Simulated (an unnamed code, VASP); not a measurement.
# CoCuAs2: VASP beside the unnamed code

Wanted: the spread between two codes on one cell, functional and k mesh. The cell is invented: As first built, before any earlier steps moved the atoms: it takes the CoNiAs2 structure with some of its atoms replaced by other elements, volume scaled by an estimate. It may not be a known or stable phase. The cell is a member of a volume series, scaled by 0.94 from a relaxed one, so a pressure remains.

Main program and level: unnamed code; plane waves, with VASP 6.6.1 beside it; single point at PBE, DFT+U.

### Step 1. The starting structure

Symmetry: P-3m1, No. 164, trigonal system. Conventional cell: a = 3.701 Å, b = 3.701 Å, c = 4.901 Å, α = 90.00°, β = 90.00°, γ = 120.00°. As has 3 Co at 2.38 Å and 3 Cu at 2.56 Å nearest. Cu has 2 Co at 2.45 Å and 6 As at 2.56 Å nearest. Nearest to Co lie 6 As at 2.38 Å and 2 Cu at 2.45 Å. As first built, before any earlier steps moved the atoms: sites of the CoNiAs2 structure (space group 164) filled with other elements, volume scaled by an estimate. Farther neighbours are not listed.

### Step 2. VASP: single point, PBE, DFT+U

A single point gives forces, pressure and levels at one fixed geometry, so differences don't come from the geometry; what else differs is listed under the comparison.

Lines of VASP's logs that name or quote its potential files are left out.

Input file INCAR:

```
SYSTEM = CoCuAs2
PREC = Accurate
ENCUT = 400
EDIFF = 1E-06
NELM = 100
ISMEAR = 0
SIGMA = 0.05
LREAL = .FALSE.
ALGO = Normal
GGA = PE
NBANDS = 23
ISPIN = 2
MAGMOM = 0.086 0.086 0.004 -1.281
LDAU = .TRUE.
LDAUTYPE = 2
LDAUL = -1 2 2
LDAUU = 0 5 4.5
LDAUJ = 0 0 0
LDAUPRINT = 1
LASPH = .TRUE.
LMAXMIX = 4
LORBIT = 11
LWAVE = .FALSE.
LCHARG = .FALSE.
KPAR = 2
ISIF = 2
```

Input file POSCAR:

```
CoCuAs2
1.0
    3.7013310533      0.0000000000      0.0000000000
   -1.8506655266      3.2054468394      0.0000000000
    0.0000000000      0.0000000000      4.9007413068
As Cu Co
2 1 1
Direct
    0.6666666700      0.3333333300      0.2864389183
    0.3333333300      0.6666666700      0.7135610817
    0.0000000000      0.0000000000      0.0000000000
    0.0000000000      0.0000000000      0.5000000000
```

Input file KPOINTS:

```
Automatic mesh
0
Gamma
6 6 4
0 0 0
```

PAW data sets: As, Cu and Co (PBE family, release 64).

On the command line:

```console
$ mpirun -np 2 vasp_std
```

Numbers of over 12 decimals in the logs are rounded to 6 here.

Output:

```text
[banner, memory and clock lines left out]
running    2 mpi-ranks, on    1 nodes
 distrk:  each k-point on    1 cores,    2 groups
 distr:  one band on    1 cores,    1 groups

 POSCAR found type information on POSCAR AsCuCo
 POSCAR found :  3 types and       4 ions
 LDA part: xc-table for (Slater+PW92), standard interpolation
 POSCAR, INCAR and KPOINTS ok, starting setup
 FFT: planning ... GRIDC
 FFT: planning ... GRID_SOFT
 FFT: planning ... GRID
 WAVECAR not read
 entering main loop
       N       E                     dE             d eps       ncg     rms          rms(c)
DAV:   1     0.178905001047E+03    0.17891E+03   -0.11165E+04  2224   0.127E+03
DAV:   2    -0.426128683782E+01   -0.18317E+03   -0.17265E+03  2299   0.278E+02
DAV:   3    -0.154786867271E+02   -0.11217E+02   -0.10884E+02  2771   0.864E+01
DAV:   4    -0.157459796232E+02   -0.26729E+00   -0.26690E+00  2517   0.129E+01
DAV:   5    -0.157548776315E+02   -0.88980E-02   -0.88970E-02  3237   0.249E+00    0.116E+01
DAV:   6    -0.160926070403E+02   -0.33773E+00   -0.10860E+01  2617   0.873E+01    0.911E+00
DAV:   7    -0.153170131813E+02    0.77559E+00   -0.70789E+00  2665   0.491E+01    0.672E+00
DAV:   8    -0.150566489509E+02    0.26036E+00   -0.17691E+00  2741   0.369E+01    0.254E+00
DAV:   9    -0.150742654970E+02   -0.17617E-01   -0.30704E-01  3710   0.120E+01    0.111E+00
DAV:  10    -0.150827665929E+02   -0.85011E-02   -0.36579E-02  3336   0.328E+00    0.578E-01
DAV:  11    -0.150928226088E+02   -0.10056E-01   -0.21280E-02  3944   0.209E+00    0.423E-01
DAV:  12    -0.150984664939E+02   -0.56439E-02   -0.16029E-02  4024   0.201E+00    0.254E-01
DAV:  13    -0.151004683977E+02   -0.20019E-02   -0.59855E-03  4044   0.936E-01    0.171E-01
DAV:  14    -0.151017825430E+02   -0.13141E-02   -0.49864E-03  3725   0.807E-01    0.123E-01
[...]
DAV:  27    -0.151060961658E+02   -0.17914E-04   -0.91284E-05  3548   0.988E-02    0.288E-02
DAV:  28    -0.151060396766E+02    0.56489E-04   -0.86392E-04  3396   0.228E-01    0.333E-02
DAV:  29    -0.151060961972E+02   -0.56521E-04   -0.41208E-04  3252   0.177E-01    0.149E-02
DAV:  30    -0.151061031537E+02   -0.69565E-05   -0.38985E-05  3384   0.591E-02    0.753E-03
DAV:  31    -0.151061066578E+02   -0.35041E-05   -0.61973E-05  2992   0.678E-02    0.521E-03
DAV:  32    -0.151061065066E+02    0.15119E-06   -0.19497E-05  2288   0.402E-02    0.403E-03
DAV:  33    -0.151061077432E+02   -0.12366E-05   -0.42742E-05  2153   0.519E-02    0.360E-03
DAV:  34    -0.151061085085E+02   -0.76538E-06   -0.33712E-06  1334   0.199E-02
   1 F= -.15106109E+02 E0= -.15105393E+02  d E =-.143143E-02  mag=    -0.8505
```

Parts of OUTCAR (step 2):

```text
ion  position               nearest neighbor table
   1  0.667  0.333  0.286-   4 2.38   4 2.38   4 2.38   3 2.56   3 2.56   3 2.56
   2  0.333  0.667  0.714-   4 2.38   4 2.38   4 2.38   3 2.56   3 2.56   3 2.56
   3  0.000  0.000  0.000-   4 2.45   4 2.45   1 2.56   2 2.56   1 2.56   2 2.56   1 2.56   2 2.56

  LATTYP: Found a hexagonal cell.
 ALAT       =     3.7013310533
 C/A-ratio  =     1.3240483589

 Subroutine GETGRP returns: Found 12 space group operations
 (whereof 12 operations were pure point group operations)

The static configuration has the point symmetry D_3d.

 Found     24 irreducible k-points:

   k-points           NKPTS =     24   k-points in BZ     NKDIM =     24   number of bands    NBANDS=     23

   dimension x,y,z NGX =    24 NGY =   24 NGZ =   32
   dimension x,y,z NGXF=    48 NGYF=   48 NGZF=   64

   ENCUT  =  400.0 eV  29.40 Ry    5.42 a.u.   6.04  6.04  7.99*2*pi/ulx,y,z

   NELECT =      30.0000    total number of electrons

 k-points in reciprocal lattice and weights: Automatic mesh
   0.00000000  0.00000000  0.00000000       0.007
   0.16666667  0.00000000  0.00000000       0.042
   0.33333333  0.00000000  0.00000000       0.042
   0.50000000 -0.00000000  0.00000000       0.021
   0.16666667  0.16666667  0.00000000       0.042
   0.33333333  0.16666667  0.00000000       0.083
   0.33333333  0.33333333  0.00000000       0.014
   0.00000000  0.00000000  0.25000000       0.014
   0.16666667  0.00000000  0.25000000       0.042
[...]
0.33333333  0.16666667  0.50000000       0.083
   0.33333333  0.33333333  0.50000000       0.014

atom =   3  type =  2  l = 2

 onsite density matrix

spin component  1

  0.9301  0.0000 -0.0000 -0.0116  0.0000
  0.0000  0.9486 -0.0000  0.0000 -0.0116
 -0.0000 -0.0000  0.9167  0.0000  0.0000
 -0.0116  0.0000  0.0000  0.9486 -0.0000
  0.0000 -0.0116  0.0000 -0.0000  0.9301

spin component  2

  0.9394  0.0000 -0.0000 -0.0091  0.0000
  0.0000  0.9393 -0.0000  0.0000 -0.0091
 -0.0000 -0.0000  0.9434  0.0000  0.0000
 -0.0091  0.0000  0.0000  0.9393 -0.0000
  0.0000 -0.0091  0.0000 -0.0000  0.9394

 occupancies and eigenvectors

  o =  0.9167  v = -0.0000  0.0000 -1.0000 -0.0000  0.0000  0.0000  0.0000  0.0000  0.0000  0.0000      0.0000  0.0000  0.0000  0.0000  0.0000  0.0000  0.0000  0.0000  0.0000  0.0000
  o =  0.9245  v = -0.9008  0.0001  0.0000 -0.4343  0.0002  0.0000  0.0000  0.0000  0.0000  0.0000      0.0000  0.0000  0.0000  0.0000  0.0000  0.0000  0.0000  0.0000  0.0000  0.0000
  o =  0.9245  v =  0.0002  0.4343  0.0000  0.0001  0.9008  0.0000  0.0000  0.0000  0.0000  0.0000      0.0000  0.0000  0.0000  0.0000  0.0000  0.0000  0.0000  0.0000  0.0000  0.0000
  o =  0.9303  v =  0.0000  0.0000  0.0000  0.0000  0.0000  0.7064 -0.0001  0.0000  0.7078 -0.0001      0.0000  0.0000  0.0000  0.0000  0.0000  0.0000  0.0000  0.0000  0.0000  0.0000
  o =  0.9303  v =  0.0000  0.0000  0.0000  0.0000  0.0000 -0.0001 -0.7078  0.0000 -0.0001 -0.7064      0.0000  0.0000  0.0000  0.0000  0.0000  0.0000  0.0000  0.0000  0.0000  0.0000
  o =  0.9434  v =  0.0000  0.0000  0.0000  0.0000  0.0000  0.0000  0.0000  1.0000 -0.0000 -0.0000      0.0000  0.0000  0.0000  0.0000  0.0000  0.0000  0.0000  0.0000  0.0000  0.0000
  o =  0.9484  v =  0.0000  0.0000  0.0000  0.0000  0.0000  0.7078  0.0001 -0.0000 -0.7064 -0.0001      0.0000  0.0000  0.0000  0.0000  0.0000  0.0000  0.0000  0.0000  0.0000  0.0000
  o =  0.9484  v =  0.0000  0.0000  0.0000  0.0000  0.0000  0.0001 -0.7064  0.0000 -0.0001  0.7078      0.0000  0.0000  0.0000  0.0000  0.0000  0.0000  0.0000  0.0000  0.0000  0.0000
  o =  0.9541  v = -0.4343 -0.0002  0.0000  0.9008  0.0001  0.0000  0.0000  0.0000  0.0000  0.0000      0.0000  0.0000  0.0000  0.0000  0.0000  0.0000  0.0000  0.0000  0.0000  0.0000
  o =  0.9541  v =  0.0001 -0.9008  0.0000 -0.0002  0.4343  0.0000  0.0000  0.0000  0.0000  0.0000      0.0000  0.0000  0.0000  0.0000  0.0000  0.0000  0.0000  0.0000  0.0000  0.0000

atom =   4  type =  3  l = 2

 onsite density matrix

spin component  1

  0.7383 -0.0000 -0.0000  0.2154 -0.0000
 -0.0000  0.5746  0.0000  0.0000  0.2154
 -0.0000  0.0000  0.7082 -0.0000  0.0000
  0.2154  0.0000 -0.0000  0.5746  0.0000
 -0.0000  0.2154  0.0000  0.0000  0.7383

spin component  2

  0.8496 -0.0000 -0.0000  0.0545 -0.0000
 -0.0000  0.8687  0.0000  0.0000  0.0545
 -0.0000  0.0000  0.8996 -0.0000  0.0000
  0.0545  0.0000 -0.0000  0.8687  0.0000
 -0.0000  0.0545  0.0000  0.0000  0.8496

 occupancies and eigenvectors

  o =  0.4260  v =  0.5678  0.0002  0.0000 -0.8232 -0.0001  0.0000  0.0000  0.0000  0.0000  0.0000      0.0000  0.0000  0.0000  0.0000  0.0000  0.0000  0.0000  0.0000  0.0000  0.0000
  o =  0.4260  v = -0.0001  0.8232  0.0000  0.0002 -0.5678  0.0000  0.0000  0.0000  0.0000  0.0000      0.0000  0.0000  0.0000  0.0000  0.0000  0.0000  0.0000  0.0000  0.0000  0.0000
  o =  0.7082  v = -0.0000  0.0000 -1.0000 -0.0000  0.0000  0.0000  0.0000  0.0000  0.0000  0.0000      0.0000  0.0000  0.0000  0.0000  0.0000  0.0000  0.0000  0.0000  0.0000  0.0000
  o =  0.8038  v =  0.0000  0.0000  0.0000  0.0000  0.0000  0.7656  0.0001  0.0000 -0.6433 -0.0002      0.0000  0.0000  0.0000  0.0000  0.0000  0.0000  0.0000  0.0000  0.0000  0.0000
  o =  0.8038  v =  0.0000  0.0000  0.0000  0.0000  0.0000  0.0002 -0.6433 -0.0000 -0.0001  0.7656      0.0000  0.0000  0.0000  0.0000  0.0000  0.0000  0.0000  0.0000  0.0000  0.0000
  o =  0.8869  v = -0.8232  0.0001  0.0000 -0.5678  0.0002  0.0000  0.0000  0.0000  0.0000  0.0000      0.0000  0.0000  0.0000  0.0000  0.0000  0.0000  0.0000  0.0000  0.0000  0.0000
  o =  0.8869  v =  0.0002  0.5678  0.0000  0.0001  0.8232  0.0000  0.0000  0.0000  0.0000  0.0000      0.0000  0.0000  0.0000  0.0000  0.0000  0.0000  0.0000  0.0000  0.0000  0.0000
  o =  0.8996  v =  0.0000  0.0000  0.0000  0.0000  0.0000  0.0000 -0.0000  1.0000  0.0000 -0.0000      0.0000  0.0000  0.0000  0.0000  0.0000  0.0000  0.0000  0.0000  0.0000  0.0000
  o =  0.9145  v =  0.0000  0.0000  0.0000  0.0000  0.0000  0.6433 -0.0002 -0.0000  0.7656 -0.0001      0.0000  0.0000  0.0000  0.0000  0.0000  0.0000  0.0000  0.0000  0.0000  0.0000
  o =  0.9145  v =  0.0000  0.0000  0.0000  0.0000  0.0000  0.0001  0.7656  0.0000  0.0002  0.6433      0.0000  0.0000  0.0000  0.0000  0.0000  0.0000  0.0000  0.0000  0.0000  0.0000

 average (electrostatic) potential at core
       1 -47.4339       2 -47.4339       3 -62.8905       4 -80.1946

 E-fermi :   7.4144

 spin component 1
 k-point     1 :       0.0000    0.0000    0.0000
  band No.  band energies     occupation
    ...
      8       3.2273      1.00000
      9       4.4759      1.00000
     10       4.4759      1.00000
     11       6.4683      1.00000
     12       6.4683      1.00000
     13       7.7254      0.00000
     14       8.0393      0.00000
     15       8.0393      0.00000
     16       9.7961      0.00000
     17      10.8228      0.00000
    ...

 k-point     2 :       0.1667    0.0000    0.0000
  band No.  band energies     occupation
    ...
     10       4.5302      1.00000
     11       6.2643      1.00000
     12       6.3178      1.00000
     13       6.3468      1.00000
     14       7.3716      0.88659
     15       7.6430      0.00000
     16       9.6880      0.00000
     17      10.4091      0.00000
     18      11.2813      0.00000
     19      12.8592      0.00000
    ...

 k-point     3 :       0.3333    0.0000    0.0000
  band No.  band energies     occupation
    ...
     11       4.8288      1.00000
     12       5.7397      1.00000
     13       5.9371      1.00000
     14       6.5939      1.00000
     15       7.0230      1.00000
     16       8.4364      0.00000
     17       9.9840      0.00000
     18      11.7814      0.00000
     19      12.1675      0.00000
     20      13.9547      0.00000
    ...

 k-point     4 :       0.5000   -0.0000    0.0000
  band No.  band energies     occupation
    ...
     11       4.8161      1.00000
     12       4.8336      1.00000
     13       5.5870      1.00000
     14       6.0082      1.00000
     15       6.4362      1.00000
     16       7.9252      0.00000
     17       9.7217      0.00000
     18      11.9276      0.00000
     19      11.9436      0.00000
     20      13.3339      0.00000
    ...

 k-point     5 :       0.1667    0.1667    0.0000
  band No.  band energies     occupation
    ...
     11       5.5369      1.00000
     12       6.0467      1.00000
     13       6.0579      1.00000
     14       6.5388      1.00000
     15       7.3127      0.99799
     16       9.3939      0.00000
     17      10.1493      0.00000
     18      10.4312      0.00000
     19      13.1074      0.00000
     20      14.0230      0.00000
    ...

 k-point     6 :       0.3333    0.1667    0.0000
  band No.  band energies     occupation
    ...
     11       5.3348      1.00000
     12       5.5053      1.00000
     13       5.6667      1.00000
     14       6.1597      1.00000
     15       6.5619      1.00000
     16       7.9087      0.00000
     17       9.6875      0.00000
     18      10.3137      0.00000
     19      12.1593      0.00000
     20      13.2524      0.00000
    ...

  Total        1.8668949      1.8668951      2.5192272      0.0000000     -0.0000000      0.0000000
  in kB       51.4425124     51.4425162     69.4176056      0.0000000     -0.0000000      0.0000000
  external PRESSURE =      57.4342114 kB  Pullay stress =       0.0000000 kB

  energy-cutoff  :      400.00
  volume of cell :       58.14
      direct lattice vectors                 reciprocal lattice vectors
     3.701331053  0.000000000  0.000000000     0.270173077  0.155984493  0.000000000
    -1.850665527  3.205446839  0.000000000     0.000000000  0.311968986  0.000000000
     0.000000000  0.000000000  4.900741307     0.000000000  0.000000000  0.204050762

 POSITION                                       TOTAL-FORCE (eV/Angst)
 -----------------------------------------------------------------------------------
      1.85067      1.06848      1.40376        -0.000000      0.000000     -0.125972
     -0.00000      2.13696      3.49698         0.000000     -0.000000      0.125972
      0.00000      0.00000      0.00000         0.000000      0.000000      0.000000
      0.00000      0.00000      2.45037         0.000000      0.000000      0.000000
 -----------------------------------------------------------------------------------
    total drift:                                0.000000     -0.000000      0.000000

  FREE ENERGIE OF THE ION-ELECTRON SYSTEM (eV)
  ---------------------------------------------------
  free  energy   TOTEN  =       -15.1061085085 eV

  energy  without entropy=      -15.1046770820  energy(sigma->0) =      -15.10539280

 total charge
# of ion       s       p       d       tot
------------------------------------------
    1        1.245   1.442   0.070   2.758
    2        1.245   1.442   0.070   2.758
    3        0.407   0.382   9.352  10.141
    4        0.452   0.557   7.632   8.642
--------------------------------------------------
tot          3.350   3.823  17.125  24.298

 magnetization (x)
# of ion       s       p       d       tot
------------------------------------------
    1       -0.009   0.057   0.001   0.048
    2       -0.009   0.057   0.001   0.048
    3       -0.002   0.018  -0.027  -0.011
    4       -0.005  -0.012  -1.003  -1.020
--------------------------------------------------
tot         -0.026   0.119  -1.029  -0.935

[... 6 further parts left out ...]
```

A U on the itinerant d states of such a compound is hard to justify; it moves the bands at the Fermi level and favours large moments.

(Part 1 of 3 ends here.)

[Lines on the potential files, build, host, timing and source positions are cut from VASP's logs without a mark.]

[Logs are printed without paths, hosts, clocks, repeated set-up lines and the standing remarks that a program may print on its own settings, such as how far it seeks lower states.]

[Hosts, paths, dates, database ids (printed as entryN), source tags and the programs' standing remarks are cut or masked in the printed files.]
